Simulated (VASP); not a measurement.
# BPd2 (Pnnm) in VASP: notebook, part 2 of 2

VASP 6.6.1. The steps go on from the part before.

## Step 3: Single point, PBEsol

This run uses another cell than the first one, of 12.97 Å³/atom, 1.030 times its volume.

INCAR

```
  PREC = Accurate
  ENCUT = 520
  EDIFF = 1E-6
  ISMEAR = -1
  SIGMA = 0.1
  LREAL = False
  LASPH = True
  NELM = 60
  ALGO = Normal
  ISIF = 2
  LWAVE = False
  LCHARG = False
  GGA = PS
  NBANDS = 32
```

KPOINTS

```
regular mesh
0
Gamma
  5 5 7
```

POSCAR

```
BPd2
1.0
    4.7535412908      0.0000000000      0.0000000000
    0.0000000000      5.1945695793      0.0000000000
    0.0000000000      0.0000000000      3.1505204821
B Pd
2 4
Direct
    0.0000000000      0.0000000000      0.0000000000
    0.5000000000      0.5000000000      0.5000000000
    0.2500000000      0.3448900000      0.0000000000
    0.7500000000      0.6551100000      0.0000000000
    0.7500000000      0.1551100000      0.5000000000
    0.2500000000      0.8448900000      0.5000000000
```

Potentials or basis: VASP PAW PBE potentials, release 64 (B, Pd).

Started as:

```
$ cat potpaw_PBE.64/B/POTCAR potpaw_PBE.64/Pd/POTCAR > POTCAR
$ mpirun -np 1 vasp_std > vasp.out
```

OUTCAR:

```text
PREC = Accurate
   ENCUT = 520
   EDIFF = 1E-6
   ISMEAR = -1
   LREAL = False
   LASPH = True
   NELM = 60
   ISIF = 2
   GGA = PS

 ion  position               nearest neighbor table
   1  0.000  0.000  0.000-   5 2.13   6 2.13   5 2.13   6 2.13   3 2.15   4 2.15
   2  0.500  0.500  0.500-   3 2.13   4 2.13   3 2.13   4 2.13   5 2.15   6 2.15
   3  0.250  0.345  0.000-   2 2.13   2 2.13   1 2.15   4 2.87   4 2.87   5 3.02   5 3.02   5 3.02
                             5 3.02   6 3.04   6 3.04   6 3.04   6 3.04
   4  0.750  0.655  0.000-   2 2.13   2 2.13   1 2.15   3 2.87   3 2.87   6 3.02   6 3.02   6 3.02
                             6 3.02   5 3.04   5 3.04   5 3.04   5 3.04
   5  0.750  0.155  0.500-   1 2.13   1 2.13   2 2.15   6 2.87   6 2.87   3 3.02   3 3.02   3 3.02
                             3 3.02   4 3.04   4 3.04   4 3.04   4 3.04
   6  0.250  0.845  0.500-   1 2.13   1 2.13   2 2.15   5 2.87   5 2.87   4 3.02   4 3.02   4 3.02
                             4 3.02   3 3.04   3 3.04   3 3.04   3 3.04

  LATTYP: Found a simple orthorhombic cell.
 ALAT       =     3.1505204821
 B/A-ratio  =     1.5088114227
 C/A-ratio  =     1.6487972730

  Lattice vectors:

 A1 = (   0.0000000000,   0.0000000000,   3.1505204821)
 A2 = (   4.7535412908,   0.0000000000,   0.0000000000)
 A3 = (   0.0000000000,   5.1945695793,   0.0000000000)

Analysis of symmetry for initial positions (statically):
=====================================================================
 Subroutine PRICEL returns:
 Original cell was already a primitive cell.

 Routine SETGRP: Setting up the symmetry group for a
 simple orthorhombic supercell.

 Subroutine GETGRP returns: Found  8 space group operations
 (whereof  4 operations were pure point group operations)
 out of a pool of  8 trial point group operations.

The static configuration has the point symmetry C_2h.
 The point group associated with its full space group is D_2h.

Analysis of symmetry for dynamics (positions and initial velocities):
=====================================================================
 Subroutine PRICEL returns:
 Original cell was already a primitive cell.

 Routine SETGRP: Setting up the symmetry group for a
[... 136 lines left out ...]
  volume/ion in A,a.u.               =      12.97        87.50
  Fermi-wavevector in a.u.,A,eV,Ry     =   1.374077  2.596629 25.688990  1.888088
  Thomas-Fermi vector in A             =   2.499536
   LORBIT       =      0    0 simple, 1 ext, 2 COOP (PROOUT), +10 PAW based schemes
   GGA     = PS    functional components
   LHFCALC =     F    Hartree Fock is set to
   AEXX    =    0.0000 exact exchange contribution
   IVDW    =     0    specifies the selected vdW correction
   LEPSILON=     F    determine dielectric tensor
   LRPA    =     F    only Hartree local field effects (RPA)
 non-spin polarized calculation
  energy-cutoff  :      520.00
  volume of cell :       77.79
 maximum number of plane-waves:      2107
 NGX is ok and might be reduce to    36
   NGX = 17   NGY = 19   NGZ = 11

 number of electron      45.9999993 magnetization

 Free energy of the ion-electron system (eV)
  ---------------------------------------------------
  ext. energy  EPLUGINS =         0.00000000
  ---------------------------------------------------
  free energy    TOTEN  =       -39.61538498 eV

  energy without entropy =      -39.56393186  energy(sigma->0) =      -39.58965842

 E-fermi :   8.7577     XC(G=0): -12.7009

 val. band max:        8.7210915977   @ k =   0.2000   0.0000   0.1429
 cond. band min:       8.7624161056   @ k =   0.2000   0.2000   0.4286
 fundamental gap:      0.0413245079
 Fermi energy:         8.7576539880

 k-point     1 :       0.0000    0.0000    0.0000
  band No.  band energies     occupation
      1      -1.6681      2.00000
      2       1.0005      2.00000
      3       2.2777      2.00000
      4       2.7123      2.00000
      5       3.0056      2.00000
      6       3.6562      2.00000
[... 829 lines left out ...]
     31      17.0405      0.00000
     32      17.4024      0.00000

 [... further k-points ...]
[... 5 lines left out ...]
  --------------------------------------------------------------------------------------
  -------------------------------------------------------------------------------------
  Total       -4.3116944     -4.2757951     -3.9855803     -0.0000000      0.0000000      0.0000000
  in kB      -88.7992725    -88.0599280    -82.0829592     -0.0000000      0.0000000      0.0000000
  external PRESSURE =     -86.3140532 kB  Pullay stress =       0.0000000 kB

 VOLUME and BASIS-vectors are now :
 -----------------------------------------------------------------------------
  energy-cutoff  :      520.00
  volume of cell :       77.79
      direct lattice vectors                 reciprocal lattice vectors
     4.753541291  0.000000000  0.000000000     0.210369478  0.000000000  0.000000000
     0.000000000  5.194569579  0.000000000     0.000000000  0.192508731  0.000000000
     0.000000000  0.000000000  3.150520482     0.000000000  0.000000000  0.317407871

 POSITION                                       TOTAL-FORCE (eV/Angst)
 -----------------------------------------------------------------------------------
      0.00000      0.00000      0.00000        -0.000000     -0.000000      0.000000
      2.37677      2.59728      1.57526        -0.000000     -0.000000      0.000000
      1.18839      1.79156      0.00000         0.213265      0.043453      0.000000
      3.56516      3.40301      0.00000        -0.213265     -0.043453     -0.000000
      3.56516      0.80573      1.57526         0.213265     -0.043453      0.000000
      1.18839      4.38884      1.57526        -0.213265      0.043453     -0.000000
 -----------------------------------------------------------------------------------
    total drift:                                0.000000      0.000000      0.000000

  FREE ENERGIE OF THE ION-ELECTRON SYSTEM (eV)
  ---------------------------------------------------
  free  energy   TOTEN  =       -39.6153849765 eV

  energy  without entropy=      -39.5639318640  energy(sigma->0) =      -39.58965842
```

Run time: 29 s. Hardware: 1 thread of Intel Xeon 6975P-C (Granite Rapids), shared host; peak memory 0.21 GiB.

Results:

```yaml
Free_energy: -39.6154 eV
Pressure: -8.6 GPa
Largest_force: 0.218 eV/Å
Band_gap_on_the_k_mesh: none (metal or under the smearing width)
```

Forces on the atoms (eV/Å):
```
B    0.000  0.000  0.000
B    0.000  0.000  0.000
Pd   0.213  0.043  0.000
Pd  -0.213 -0.043  0.000
Pd   0.213 -0.043  0.000
Pd  -0.213  0.043  0.000
```

Caveat: the PAW data sets were made with another functional, which shifts forces and pressure a little.

## Step 4: Single point, PBEsol

This run uses another cell than the first one, of 13.34 Å³/atom, 1.059 times its volume.

INCAR

```
SYSTEM = BPd2
PREC = Accurate
ENCUT = 520
EDIFF = 1E-6
ISMEAR = -1
SIGMA = 0.1
LREAL = .False.
LASPH = .True.
NELM = 100
ALGO = Normal
ISIF = 2
LWAVE = .False.
LCHARG = .False.
GGA = PS
NBANDS = 32
```

KPOINTS

```
Automatic mesh
0
Gamma
  5 5 7
  0 0 0
```

Edit POSCAR of step 3 so:

```diff
@@ -2,5 +2,5 @@
 1.0
-    4.7535412908      0.0000000000      0.0000000000
-    0.0000000000      5.1945695793      0.0000000000
-    0.0000000000      0.0000000000      3.1505204821
+    4.7988158375      0.0000000000      0.0000000000
+    0.0000000000      5.2440446482      0.0000000000
+    0.0000000000      0.0000000000      3.1805272451
 B Pd
```

Started as:

```
$ cat potpaw_PBE.64/B/POTCAR potpaw_PBE.64/Pd/POTCAR > POTCAR
$ mpirun -np 1 vasp_std > vasp.out
```

It took 31 s on 1 thread of Intel Xeon 6975P-C (Granite Rapids), shared host; peak memory 0.21 GiB.

Results (log left out):

```yaml
Free_energy: -39.4629 eV
Pressure: -13.2 GPa
Largest_force: 0.304 eV/Å
Band_gap_on_the_k_mesh: none (metal or under the smearing width)
```

Forces in eV/Å, atoms in the order of the input:
```
B    0.000  0.000  0.000
B    0.000  0.000  0.000
Pd   0.299  0.057  0.000
Pd  -0.299 -0.057  0.000
Pd   0.299 -0.057  0.000
Pd  -0.299  0.057  0.000
```

Stress tensor (GPa, compression positive):
```
-13.43   0.00   0.00
  0.00 -13.25   0.00
  0.00   0.00 -12.83
```

Levels at points of the mesh, in eV from the Fermi level:
| k point | band 19 | band 20 | band 21 | band 22 | band 23 | band 24 | band 25 | band 26 | band 27 | band 28 |
| --- | --- | --- | --- | --- | --- | --- | --- | --- | --- | --- |
| (0.00, 0.00, 0.00) | -1.65 | -1.59 | -1.56 | -1.45 | -0.13 | 0.81 | 1.47 | 2.65 | 2.67 | 3.75 |

Caveat: the PAW data sets were made with another functional, which shifts forces and pressure a little.

## Step 5: The runs side by side

```csv
cell,gap on the mesh (eV),pressure (GPa),largest force (eV/Å)
"Pnnm, 12.59 Å³/atom",none,-3.2,0.12
"Pnnm, 12.97 Å³/atom",none,-8.6,0.22
"Pnnm, 13.34 Å³/atom",none,-13.2,0.30
```

Alike in all rows: task single point; level PBEsol; potentials or basis VASP PAW PBE potentials, release 64 (B, Pd); no spin polarisation; k mesh 5 × 5 × 7; cutoff (eV) 520; smearing fermi-dirac 0.1 eV.

Every run on the cell as given and a fine mesh finds a metal.

Caveats: the PAW data sets were made with another functional, which shifts forces and pressure a little.

Total energies depend on the potentials used, so only differences within one code and one set of settings carry meaning.
